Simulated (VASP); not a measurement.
# Re2C (P6_3/mmc) in VASP: single point with PBEsol

Aim: the single point of Re2C with PBEsol.

Everything below comes from runs of VASP 6.6.1. Logs are shortened: lines on timing, memory, paths and dates and some standing lists are left out, and cuts for length are marked.

## (1) The cell of the first run

Symmetry: P6_3/mmc, No. 194, hexagonal system. Conventional cell: a = 2.772 Å, b = 2.772 Å, c = 9.656 Å, α = 90.00°, β = 90.00°, γ = 120.00°. Within 2.8 Å of Re (site symmetry 3m) lie 3 C at 2.11 Å and 10 Re at 2.63 to 2.77 Å. Within 2.8 Å of C (site symmetry -6m2) lie 6 Re at 2.11 Å and 6 C at 2.77 Å.

## (2) Single point, PBEsol (10.71 Å³/atom)

Input file INCAR:

```
SYSTEM = Re2C
ALGO = Normal ; EDIFF = 1E-6
ENCUT = 700 ; GGA = PS
GGA_COMPAT = .FALSE. ; ISIF = 2
ISMEAR = 0 ; LASPH = .TRUE.
LCHARG = .FALSE. ; LREAL = .FALSE.
LWAVE = .FALSE. ; NBANDS = 43
NELM = 120 ; PREC = Accurate
SIGMA = 0.1
```

Input file KPOINTS:

```
k-points
0
G
  12 12 4
  0 0 0
```

Input file POSCAR:

```
Re2C
1.0
    2.7718617163      0.0000000000      0.0000000000
   -1.3859308581      2.4005026621      0.0000000000
    0.0000000000      0.0000000000      9.6558168577
Re C
4 2
Direct
    0.3333333333      0.6666666667      0.6081065639
    0.6666666667      0.3333333333      0.1081065639
    0.6666666667      0.3333333333      0.3918934361
    0.3333333333      0.6666666667      0.8918934361
    0.3333333333      0.6666666667      0.2500000000
    0.6666666667      0.3333333333      0.7500000000
```

Potentials or basis: VASP PAW PBE potentials, release 64 (Re_sv_GW, C).

Started as:

```
> cat potpaw_PBE.64/Re_sv_GW/POTCAR potpaw_PBE.64/C/POTCAR > POTCAR
> mpirun -np 1 vasp_std > vasp.out
```

OUTCAR:

```text
SYSTEM = Re2C
   EDIFF = 1E-6
   ENCUT = 700
   GGA = PS
   ISIF = 2
   ISMEAR = 0
   LASPH = .TRUE.
   LREAL = .FALSE.
   NELM = 120
   PREC = Accurate

 ion  position               nearest neighbor table
   1  0.333  0.667  0.608-   6 2.11   6 2.11   6 2.11   3 2.63   3 2.63   3 2.63   4 2.74
   2  0.667  0.333  0.108-   5 2.11   5 2.11   5 2.11   4 2.63   4 2.63   4 2.63   3 2.74
   3  0.667  0.333  0.392-   5 2.11   5 2.11   5 2.11   1 2.63   1 2.63   1 2.63   2 2.74
   4  0.333  0.667  0.892-   6 2.11   6 2.11   6 2.11   2 2.63   2 2.63   2 2.63   1 2.74
   5  0.333  0.667  0.250-   2 2.11   3 2.11   2 2.11   3 2.11   2 2.11   3 2.11
   6  0.667  0.333  0.750-   1 2.11   4 2.11   1 2.11   4 2.11   1 2.11   4 2.11

  LATTYP: Found a hexagonal cell.
 ALAT       =     2.7718617163
 C/A-ratio  =     3.4835131929

  Lattice vectors:

 A1 = (   2.7718617163,   0.0000000000,   0.0000000000)
 A2 = (  -1.3859308581,   2.4005026621,   0.0000000000)
 A3 = (   0.0000000000,   0.0000000000,   9.6558168577)

Analysis of symmetry for initial positions (statically):
=====================================================================
 Subroutine PRICEL returns:
 Original cell was already a primitive cell.

 Routine SETGRP: Setting up the symmetry group for a
 hexagonal supercell.

 Subroutine GETGRP returns: Found 24 space group operations
 (whereof 12 operations were pure point group operations)
 out of a pool of 24 trial point group operations.

The static configuration has the point symmetry D_3d.
 The point group associated with its full space group is D_6h.

Analysis of symmetry for dynamics (positions and initial velocities):
=====================================================================
 Subroutine PRICEL returns:
 Original cell was already a primitive cell.

 Routine SETGRP: Setting up the symmetry group for a
 hexagonal supercell.

 Subroutine GETGRP returns: Found 24 space group operations
 (whereof 12 operations were pure point group operations)
 out of a pool of 24 trial point group operations.

The dynamic configuration has the point symmetry D_3d.
 The point group associated with its full space group is D_6h.

 Subroutine INISYM returns: Found 24 space group operations
 (whereof 12 operations are pure point group operations),
 and found     1 'primitive' translations

----------------------------------------------------------------------------------------

                                     Primitive cell

  volume of cell :      64.2485

  direct lattice vectors                    reciprocal lattice vectors
     2.771861716  0.000000000  0.000000000     0.360768358  0.208289709  0.000000000
    -1.385930858  2.400502662  0.000000000     0.000000000  0.416579417  0.000000000
     0.000000000  0.000000000  9.655816858     0.000000000  0.000000000  0.103564516

  length of vectors
     2.771861716  2.771861716  9.655816858     0.416579417  0.416579417  0.103564516

  position of ions in fractional coordinates (direct lattice)
     0.333333333  0.666666667  0.608106564
     0.666666667  0.333333333  0.108106564
     0.666666667  0.333333333  0.391893436
     0.333333333  0.666666667  0.891893436
     0.333333333  0.666666667  0.250000000
     0.666666667  0.333333333  0.750000000

  ion indices of the primitive-cell ions
   primitive index   ion index
                 1           1
                 2           2
                 3           3
                 4           4
                 5           5
                 6           6

----------------------------------------------------------------------------------------

 KPOINTS: k-points

Automatic generation of k-mesh.
 Grid dimensions read from file:
 generate k-points for:   12   12    4

 Generating k-lattice:

  Cartesian coordinates                     Fractional coordinates (reciprocal lattice)
     0.030064030  0.017357476  0.000000000     0.083333333  0.000000000  0.000000000
     0.000000000  0.034714951  0.000000000     0.000000000  0.083333333  0.000000000
     0.000000000  0.000000000  0.025891129     0.000000000  0.000000000  0.250000000

  Length of vectors
     0.034714951  0.034714951  0.025891129

  Shift w.r.t. Gamma in fractional coordinates (k-lattice)
     0.000000000  0.000000000  0.000000000

 Subroutine IBZKPT returns following result:
 ===========================================

 Found     57 irreducible k-points:

 Following reciprocal coordinates:
            Coordinates               Weight
  0.000000  0.000000  0.000000      1.000000
  0.083333  0.000000  0.000000      6.000000
  0.166667  0.000000  0.000000      6.000000
  0.250000  0.000000  0.000000      6.000000
  0.333333  0.000000  0.000000      6.000000
  0.416667  0.000000  0.000000      6.000000
[... 16 lines left out ...]
  0.250000  0.000000  0.250000     12.000000
  0.333333  0.000000  0.250000     12.000000
 [... further k-points ...]
   k-points           NKPTS =     57   k-points in BZ     NKDIM =     57   number of bands    NBANDS=     43
   number of dos      NEDOS =    301   number of ions     NIONS =      6
   total plane-waves  NPLWV =  48384
   dimension x,y,z NGX =    24 NGY =   24 NGZ =   84
   dimension x,y,z NGXF=    48 NGYF=   48 NGZF=  168
   ions per type =               4   2
   NGX,Y,Z   is equivalent  to a cutoff of  14.39, 14.39, 14.46 a.u.
   NGXF,Y,Z  is equivalent  to a cutoff of  28.79, 28.79, 28.92 a.u.
 SYSTEM =  Re2C
   PREC   = accura    normal or accurate (medium, high low for compatibility)
   ISTART =      0    job   : 0-new  1-cont  2-samecut
   ICHARG =      2    charge: 1-file 2-atom 10-const
   ISPIN  =      1    spin polarized calculation?
   LNONCOLLINEAR =      F non collinear calculations
   LSORBIT =      F    spin-orbit coupling
   LASPH  =      T    aspherical Exc in radial PAW
   ENCUT  =  700.0 eV  51.45 Ry    7.17 a.u.   5.98  5.98 20.83*2*pi/ulx,y,z
   NELM   =    120;   NELMIN=  2; NELMDL= -5     # of ELM steps
   EDIFF  = 0.1E-05   stopping-criterion for ELM
   LREAL  =      F    real-space projection
[... 7 lines left out ...]
   TEBEG  =    0.0;   TEEND  =   0.0 temperature during run
   PSTRESS=    0.0 pullay stress
   NELECT =      68.0000    total number of electrons
   NUPDOWN=      -1.0000    fix difference up-down
   EMIN   =  10.00;   EMAX   =-10.00  energy-range for DOS
   EFERMI =   0.00;   METHOD = LEGACY
   ISMEAR =     0;   SIGMA  =   0.10  broadening in eV -4-tet -1-fermi 0-gaus
   EFERMI_NEDOS =   21; number of points for ismear=-14 and -15
   IALGO  =     38    algorithm
   IMIX   =      4    mixing-type and parameters
     AMIX     =   0.40;   BMIX     =  1.00
     AMIX_MAG =   1.60;   BMIX_MAG =  1.00
  volume/ion in A,a.u.               =      10.71        72.26
  Fermi-wavevector in a.u.,A,eV,Ry     =   1.668362  3.152746 37.870875  2.783431
  Thomas-Fermi vector in A             =   2.754222
   LORBIT       =      0    0 simple, 1 ext, 2 COOP (PROOUT), +10 PAW based schemes
   GGA     = PS    functional components
   LHFCALC =     F    Hartree Fock is set to
   AEXX    =    0.0000 exact exchange contribution
   IVDW    =     0    specifies the selected vdW correction
   LEPSILON=     F    determine dielectric tensor
   LRPA    =     F    only Hartree local field effects (RPA)
 non-spin polarized calculation
 Gauss-broadening in eV      SIGMA  =   0.10
  energy-cutoff  :      700.00
  volume of cell :       64.25
 maximum number of plane-waves:      2748
 NGX is ok and might be reduce to    24
   NGX = 11   NGY = 11   NGZ = 41

 number of electron      68.0000003 magnetization

 Free energy of the ion-electron system (eV)
  ---------------------------------------------------
  ext. energy  EPLUGINS =         0.00000000
  ---------------------------------------------------
  free energy    TOTEN  =       -80.06932425 eV

  energy without entropy =      -80.06542607  energy(sigma->0) =      -80.06737516

 E-fermi :  14.3433     XC(G=0): -14.7602

 val. band max:       14.3031871677   @ k =   0.2500   0.2500   0.2500
 cond. band min:      14.4309870554   @ k =   0.2500   0.0000   0.5000
 fundamental gap:      0.1277998877
 Fermi energy:        14.3433487393

 k-point     1 :       0.0000    0.0000    0.0000
  band No.  band energies     occupation
      1     -66.2380      2.00000
      2     -66.2163      2.00000
      3     -66.1340      2.00000
      4     -66.1114      2.00000
      5     -28.6598      2.00000
      6     -28.2675      2.00000
[... 35 lines left out ...]
     42      17.2332      0.00000
     43      18.7247      0.00000

 k-point     2 :       0.0833    0.0000    0.0000
  band No.  band energies     occupation
      1     -66.2324      2.00000
      2     -66.2107      2.00000
      3     -66.1321      2.00000
      4     -66.1087      2.00000
      5     -28.6394      2.00000
      6     -28.2514      2.00000
[... 35 lines left out ...]
     42      17.8754      0.00000
     43      18.6933      0.00000

 k-point     3 :       0.1667    0.0000    0.0000
  band No.  band energies     occupation
      1     -66.2154      2.00000
      2     -66.1925      2.00000
      3     -66.1232      2.00000
      4     -66.1003      2.00000
      5     -28.5839      2.00000
      6     -28.2120      2.00000
[... 35 lines left out ...]
     42      18.7963      0.00000
     43      19.3638      0.00000

 k-point     4 :       0.2500    0.0000    0.0000
  band No.  band energies     occupation
      1     -66.1897      2.00000
      2     -66.1673      2.00000
      3     -66.1118      2.00000
      4     -66.0890      2.00000
      5     -28.5139      2.00000
      6     -28.1885      2.00000
[... 863 lines left out ...]
     42      18.9584      0.00000
     43      19.0758      0.00000

 k-point    23 :       0.2500    0.0000    0.2500
  band No.  band energies     occupation
      1     -66.1874      2.00000
      2     -66.1721      2.00000
      3     -66.1082      2.00000
      4     -66.0917      2.00000
      5     -28.4823      2.00000
      6     -28.2767      2.00000
[... 35 lines left out ...]
     42      19.3627      0.00000
     43      19.5508      0.00000

 k-point    24 :       0.3333    0.0000    0.2500
  band No.  band energies     occupation
      1     -66.1602      2.00000
      2     -66.1448      2.00000
      3     -66.0975      2.00000
      4     -66.0824      2.00000
      5     -28.4526      2.00000
      6     -28.3572      2.00000
[... 35 lines left out ...]
     42      19.3936      0.00000
     43      20.1955      0.00000

 [... further k-points ...]

------------------------ aborting loop because EDIFF is reached ----------------------------------------

  FORCE on cell =-STRESS in cart. coord.  units (eV):
  Direction    XX          YY          ZZ          XY          YZ          ZX
  --------------------------------------------------------------------------------------
  -------------------------------------------------------------------------------------
  Total       10.3426062     10.3426062     10.3424783      0.0000000      0.0000000     -0.0000000
  in kB      257.9157120    257.9157120    257.9125222      0.0000000      0.0000000     -0.0000000
  external PRESSURE =     257.9146487 kB  Pullay stress =       0.0000000 kB

 VOLUME and BASIS-vectors are now :
 -----------------------------------------------------------------------------
  energy-cutoff  :      700.00
  volume of cell :       64.25
      direct lattice vectors                 reciprocal lattice vectors
     2.771861716  0.000000000  0.000000000     0.360768358  0.208289709  0.000000000
    -1.385930858  2.400502662  0.000000000     0.000000000  0.416579417  0.000000000
     0.000000000  0.000000000  9.655816858     0.000000000  0.000000000  0.103564516

 POSITION                                       TOTAL-FORCE (eV/Angst)
 -----------------------------------------------------------------------------------
     -0.00000      1.60034      5.87177         0.000000     -0.000000     -0.087020
      1.38593      0.80017      1.04386        -0.000000      0.000000     -0.087020
      1.38593      0.80017      3.78405        -0.000000     -0.000000      0.087020
     -0.00000      1.60034      8.61196         0.000000      0.000000      0.087020
     -0.00000      1.60034      2.41395        -0.000000      0.000000      0.000000
      1.38593      0.80017      7.24186        -0.000000      0.000000      0.000000
 -----------------------------------------------------------------------------------
    total drift:                               -0.000000      0.000000     -0.000000

  FREE ENERGIE OF THE ION-ELECTRON SYSTEM (eV)
  ---------------------------------------------------
  free  energy   TOTEN  =       -80.0693242484 eV

  energy  without entropy=      -80.0654260698  energy(sigma->0) =      -80.06737516
```

It took 12 min on 1 thread of AMD EPYC 7R13 (Zen 3), shared host; peak memory 0.31 GiB.

Results:

- Free energy: -80.0693 eV
- Pressure: 25.8 GPa
- Largest force: 0.087 eV/Å
- Band gap on the k mesh: zero (bands 34 and 35 overlap by 3.64 eV)

Forces on the atoms (eV/Å):
```
Re   0.000  0.000 -0.087
Re   0.000  0.000 -0.087
Re   0.000  0.000  0.087
Re   0.000  0.000  0.087
C    0.000  0.000  0.000
C    0.000  0.000  0.000
```

Caveat: the cell stands under pressure; the PAW data sets were made with another functional, which shifts forces and pressure a little; spin-orbit coupling is left out, which moves the levels of the heavy elements.

The gap in the log of VASP goes by the Fermi energy; the results here count the filled bands.